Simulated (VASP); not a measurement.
# CaZn2Sb2 (P-3m1) in VASP: single point with PBE

Aim: the single point of CaZn2Sb2 with PBE.

All numbers are computed with VASP 6.6.1; they aren't measurements. Logs are shortened: lines on timing, memory, paths and dates and some standing lists are left out, and cuts for length are marked.

## 1. Starting point

Symmetry: P-3m1, No. 164, trigonal system. Conventional cell: a = 4.491 Å, b = 4.491 Å, c = 7.488 Å, α = 90.00°, β = 90.00°, γ = 120.00°. Around Ca (site symmetry -3m) lie 6 Sb at 3.23 Å. Zn (site symmetry 3m) has 4 Sb at 2.72 to 2.82 Å as nearest neighbours. Sb (site symmetry 3m) has 4 Zn at 2.72 to 2.82 Å as nearest neighbours.

The cell is a database's computed one.

## 2. Single point, PBE

The input, INCAR:

```
PREC = Accurate
ENCUT = 520
EDIFF = 1E-6
ISMEAR = 0
SIGMA = 0.1
LREAL = F
LASPH = T
NELM = 100
ALGO = Fast
ISIF = 2
LWAVE = F
LCHARG = F
GGA = PE
NBANDS = 30
```

The input, KPOINTS:

```
regular mesh
0
Gamma
  12 12 6
```

The input, POSCAR:

```
CaZn2Sb2
1.0
    4.4913391754      0.0000000000      0.0000000000
   -2.2456695877      3.8896138229      0.0000000000
    0.0000000000      0.0000000000      7.4879774212
Ca Zn Sb
1 2 2
Direct
    0.0000000000      0.0000000000      0.0000000000
    0.3333333333      0.6666666667      0.6342648403
    0.6666666667      0.3333333333      0.3657351597
    0.3333333333      0.6666666667      0.2576600286
    0.6666666667      0.3333333333      0.7423399714
```

Potentials or basis: VASP PAW PBE potentials, release 64 (Ca_sv, Zn, Sb).

The run is started by

```sh
$ cat potpaw_PBE.64/Ca_sv/POTCAR potpaw_PBE.64/Zn/POTCAR potpaw_PBE.64/Sb/POTCAR > POTCAR
$ mpirun -np 1 vasp_std > vasp.out
```

OUTCAR:

```text
PREC = Accurate
   ENCUT = 520
   EDIFF = 1E-6
   ISMEAR = 0
   LREAL = F
   LASPH = T
   NELM = 100
   ISIF = 2
   GGA = PE

 ion  position               nearest neighbor table
   1  0.000  0.000  0.000-   4 3.23   5 3.23   4 3.23   5 3.23   5 3.23   4 3.23
   2  0.333  0.667  0.634-   5 2.72   5 2.72   5 2.72   4 2.82
   3  0.667  0.333  0.366-   4 2.72   4 2.72   4 2.72   5 2.82
   4  0.333  0.667  0.258-   3 2.72   3 2.72   3 2.72   2 2.82   1 3.23   1 3.23   1 3.23
   5  0.667  0.333  0.742-   2 2.72   2 2.72   2 2.72   3 2.82   1 3.23   1 3.23   1 3.23

  LATTYP: Found a hexagonal cell.
 ALAT       =     4.4913391754
 C/A-ratio  =     1.6672037289

  Lattice vectors:

 A1 = (   4.4913391754,   0.0000000000,   0.0000000000)
 A2 = (  -2.2456695877,   3.8896138229,   0.0000000000)
 A3 = (   0.0000000000,   0.0000000000,   7.4879774212)

Analysis of symmetry for initial positions (statically):
=====================================================================
 Subroutine PRICEL returns:
 Original cell was already a primitive cell.

 Routine SETGRP: Setting up the symmetry group for a
 hexagonal supercell.

 Subroutine GETGRP returns: Found 12 space group operations
 (whereof 12 operations were pure point group operations)
 out of a pool of 24 trial point group operations.

The static configuration has the point symmetry D_3d.

Analysis of symmetry for dynamics (positions and initial velocities):
=====================================================================
 Subroutine PRICEL returns:
 Original cell was already a primitive cell.

 Routine SETGRP: Setting up the symmetry group for a
 hexagonal supercell.

 Subroutine GETGRP returns: Found 12 space group operations
 (whereof 12 operations were pure point group operations)
 out of a pool of 24 trial point group operations.

The dynamic configuration has the point symmetry D_3d.

 Subroutine INISYM returns: Found 12 space group operations
 (whereof 12 operations are pure point group operations),
 and found     1 'primitive' translations

----------------------------------------------------------------------------------------

                                     Primitive cell

  volume of cell :     130.8118

  direct lattice vectors                    reciprocal lattice vectors
     4.491339175  0.000000000  0.000000000     0.222650742  0.128547466  0.000000000
    -2.245669588  3.889613823  0.000000000     0.000000000  0.257094932  0.000000000
     0.000000000  0.000000000  7.487977421     0.000000000  0.000000000  0.133547411

  length of vectors
     4.491339175  4.491339175  7.487977421     0.257094932  0.257094932  0.133547411

  position of ions in fractional coordinates (direct lattice)
     0.000000000  0.000000000  0.000000000
     0.333333333  0.666666667  0.634264840
     0.666666667  0.333333333  0.365735160
     0.333333333  0.666666667  0.257660029
     0.666666667  0.333333333  0.742339971

  ion indices of the primitive-cell ions
   primitive index   ion index
                 1           1
                 2           2
                 3           3
                 4           4
                 5           5

----------------------------------------------------------------------------------------

 KPOINTS: regular mesh

Automatic generation of k-mesh.
 Grid dimensions read from file:
 generate k-points for:   12   12    6

 Generating k-lattice:

  Cartesian coordinates                     Fractional coordinates (reciprocal lattice)
     0.018554229  0.010712289  0.000000000     0.083333333  0.000000000  0.000000000
     0.000000000  0.021424578  0.000000000     0.000000000  0.083333333  0.000000000
     0.000000000  0.000000000  0.022257902     0.000000000  0.000000000  0.166666667

  Length of vectors
     0.021424578  0.021424578  0.022257902

  Shift w.r.t. Gamma in fractional coordinates (k-lattice)
     0.000000000  0.000000000  0.000000000

 Subroutine IBZKPT returns following result:
 ===========================================

 Found    100 irreducible k-points:

 Following reciprocal coordinates:
            Coordinates               Weight
  0.000000  0.000000  0.000000      1.000000
  0.083333  0.000000  0.000000      6.000000
  0.166667 -0.000000  0.000000      6.000000
  0.250000  0.000000  0.000000      6.000000
  0.333333 -0.000000  0.000000      6.000000
  0.416667 -0.000000  0.000000      6.000000
[... 16 lines left out ...]
  0.166667 -0.000000  0.166667      6.000000
  0.000000  0.166667  0.166667      6.000000
 [... further k-points ...]
   k-points           NKPTS =    100   k-points in BZ     NKDIM =    100   number of bands    NBANDS=     30
   number of dos      NEDOS =    301   number of ions     NIONS =      5
   total plane-waves  NPLWV =  72576
   dimension x,y,z NGX =    36 NGY =   36 NGZ =   56
   dimension x,y,z NGXF=    72 NGYF=   72 NGZF=  112
   ions per type =               1   2   2
   NGX,Y,Z   is equivalent  to a cutoff of  13.33, 13.33, 12.43 a.u.
   NGXF,Y,Z  is equivalent  to a cutoff of  26.65, 26.65, 24.87 a.u.
 SYSTEM =  unknown system
   PREC   = accura    normal or accurate (medium, high low for compatibility)
   ISTART =      0    job   : 0-new  1-cont  2-samecut
   ICHARG =      2    charge: 1-file 2-atom 10-const
   ISPIN  =      1    spin polarized calculation?
   LNONCOLLINEAR =      F non collinear calculations
   LSORBIT =      F    spin-orbit coupling
   LASPH  =      T    aspherical Exc in radial PAW
   ENCUT  =  520.0 eV  38.22 Ry    6.18 a.u.   8.35  8.35 13.92*2*pi/ulx,y,z
   NELM   =    100;   NELMIN=  2; NELMDL= -5     # of ELM steps
   EDIFF  = 0.1E-05   stopping-criterion for ELM
   LREAL  =      F    real-space projection
   EDIFFG = 0.1E-04   stopping-criterion for IOM
   NSW    =      0    number of steps for IOM
   IBRION =     -1    ionic relax: 0-MD 1-quasi-New 2-CG
   NFREE  =      0    steps in history (QN), initial steepest desc. (CG)
   ISIF   =      2    stress and relaxation
   ISYM   =      2    0-nonsym 1-usesym 2-fastsym
   POTIM  = 0.5000    time-step for ionic-motion
   TEBEG  =    0.0;   TEEND  =   0.0 temperature during run
   PSTRESS=    0.0 pullay stress
   NELECT =      44.0000    total number of electrons
   NUPDOWN=      -1.0000    fix difference up-down
   EMIN   =  10.00;   EMAX   =-10.00  energy-range for DOS
   EFERMI =   0.00;   METHOD = LEGACY
   ISMEAR =     0;   SIGMA  =   0.10  broadening in eV -4-tet -1-fermi 0-gaus
   EFERMI_NEDOS =   21; number of points for ismear=-14 and -15
   IALGO  =     68    algorithm
   IMIX   =      4    mixing-type and parameters
     AMIX     =   0.40;   BMIX     =  1.00
     AMIX_MAG =   1.60;   BMIX_MAG =  1.00
  volume/ion in A,a.u.               =      26.16       176.55
  Fermi-wavevector in a.u.,A,eV,Ry     =   1.138527  2.151505 17.636475  1.296244
  Thomas-Fermi vector in A             =   2.275232
   LORBIT       =      0    0 simple, 1 ext, 2 COOP (PROOUT), +10 PAW based schemes
   GGA     = PE    functional components
   LHFCALC =     F    Hartree Fock is set to
   AEXX    =    0.0000 exact exchange contribution
   IVDW    =     0    specifies the selected vdW correction
   LEPSILON=     F    determine dielectric tensor
   LRPA    =     F    only Hartree local field effects (RPA)
 non-spin polarized calculation
 RMM-DIIS sequential band-by-band and
 Gauss-broadening in eV      SIGMA  =   0.10
  energy-cutoff  :      520.00
  volume of cell :      130.81
 maximum number of plane-waves:      3556
 NGX is ok and might be reduce to    36
   NGX = 17   NGY = 17   NGZ = 27

 number of electron      43.9999993 magnetization

 Free energy of the ion-electron system (eV)
  ---------------------------------------------------
  ext. energy  EPLUGINS =         0.00000000
  ---------------------------------------------------
  free energy    TOTEN  =       -14.67087713 eV

  energy without entropy =      -14.66995989  energy(sigma->0) =      -14.67041851

 E-fermi :   4.4778     XC(G=0):  -9.4008

 val. band max:        4.4368866416   @ k =   0.0833   0.0000   0.0000
 cond. band min:       4.5613253703   @ k =   0.0000   0.0000   0.0000
 fundamental gap:      0.1244387287
 Fermi energy:         4.4778482408

 k-point     1 :       0.0000    0.0000    0.0000
  band No.  band energies     occupation
      1     -37.2159      2.00000
      2     -18.2582      2.00000
      3     -18.2128      2.00000
      4     -18.2128      2.00000
      5      -6.3133      2.00000
      6      -5.2370      2.00000
[... 22 lines left out ...]
     29       7.2309      0.00000
     30       7.9243      0.00000

 k-point     2 :       0.0833    0.0000    0.0000
  band No.  band energies     occupation
      1     -37.2158      2.00000
      2     -18.2577      2.00000
      3     -18.2149      2.00000
      4     -18.2132      2.00000
      5      -6.2620      2.00000
      6      -5.2110      2.00000
[... 22 lines left out ...]
     29       7.1468      0.00000
     30       7.8675      0.00000

 k-point     3 :       0.1667   -0.0000    0.0000
  band No.  band energies     occupation
      1     -37.2155      2.00000
      2     -18.2563      2.00000
      3     -18.2208      2.00000
      4     -18.2145      2.00000
      5      -6.1130      2.00000
      6      -5.1398      2.00000
[... 22 lines left out ...]
     29       7.9194      0.00000
     30       8.2654      0.00000

 k-point     4 :       0.2500    0.0000    0.0000
  band No.  band energies     occupation
      1     -37.2151      2.00000
      2     -18.2543      2.00000
      3     -18.2287      2.00000
      4     -18.2163      2.00000
      5      -5.8836      2.00000
      6      -5.0448      2.00000
[... 616 lines left out ...]
     29       7.5845      0.00000
     30       7.7527      0.00000

 k-point    23 :       0.1667   -0.0000    0.1667
  band No.  band energies     occupation
      1     -37.2155      2.00000
      2     -18.2563      2.00000
      3     -18.2208      2.00000
      4     -18.2145      2.00000
      5      -6.0701      2.00000
      6      -5.2043      2.00000
[... 22 lines left out ...]
     29       7.7785      0.00000
     30       8.5423      0.00000

 k-point    24 :       0.0000    0.1667    0.1667
  band No.  band energies     occupation
      1     -37.2155      2.00000
      2     -18.2563      2.00000
      3     -18.2208      2.00000
      4     -18.2145      2.00000
      5      -6.0733      2.00000
      6      -5.1982      2.00000
[... 22 lines left out ...]
     29       7.8170      0.00000
     30       8.4240      0.00000

 [... further k-points ...]

------------------------ aborting loop because EDIFF is reached ----------------------------------------

  FORCE on cell =-STRESS in cart. coord.  units (eV):
  Direction    XX          YY          ZZ          XY          YZ          ZX
  --------------------------------------------------------------------------------------
  -------------------------------------------------------------------------------------
  Total        0.0855831      0.0855831      0.0347201      0.0000000      0.0000000      0.0000000
  in kB        1.0482182      1.0482182      0.4252504      0.0000000      0.0000000      0.0000000
  external PRESSURE =       0.8405623 kB  Pullay stress =       0.0000000 kB

 VOLUME and BASIS-vectors are now :
 -----------------------------------------------------------------------------
  energy-cutoff  :      520.00
  volume of cell :      130.81
      direct lattice vectors                 reciprocal lattice vectors
     4.491339175  0.000000000  0.000000000     0.222650742  0.128547466  0.000000000
    -2.245669588  3.889613823  0.000000000     0.000000000  0.257094932  0.000000000
     0.000000000  0.000000000  7.487977421     0.000000000  0.000000000  0.133547411

 POSITION                                       TOTAL-FORCE (eV/Angst)
 -----------------------------------------------------------------------------------
      0.00000      0.00000      0.00000        -0.000000      0.000000      0.000000
     -0.00000      2.59308      4.74936        -0.000000     -0.000000     -0.015667
      2.24567      1.29654      2.73862         0.000000      0.000000      0.015667
     -0.00000      2.59308      1.92935        -0.000000     -0.000000     -0.017402
      2.24567      1.29654      5.55862        -0.000000      0.000000      0.017402
 -----------------------------------------------------------------------------------
    total drift:                               -0.000000      0.000000     -0.000000

  FREE ENERGIE OF THE ION-ELECTRON SYSTEM (eV)
  ---------------------------------------------------
  free  energy   TOTEN  =       -14.6708771344 eV

  energy  without entropy=      -14.6699598900  energy(sigma->0) =      -14.67041851
```

Wall time 5.6 min (1 thread of Intel Xeon 6975P-C (Granite Rapids), shared host); peak memory 0.54 GiB.

What came out:

```yaml
Free_energy: -14.6709 eV
Pressure: 0.1 GPa
Largest_force: 0.017 eV/Å
Band_gap_on_the_k_mesh: none (metal or under the smearing width)
```

Forces in eV/Å, atoms in the order of the input:
```
Ca   0.000  0.000  0.000
Zn   0.000  0.000 -0.016
Zn   0.000  0.000  0.016
Sb   0.000  0.000 -0.017
Sb   0.000  0.000  0.017
```

The run has no spin-orbit coupling, so splittings on Sb are missing.
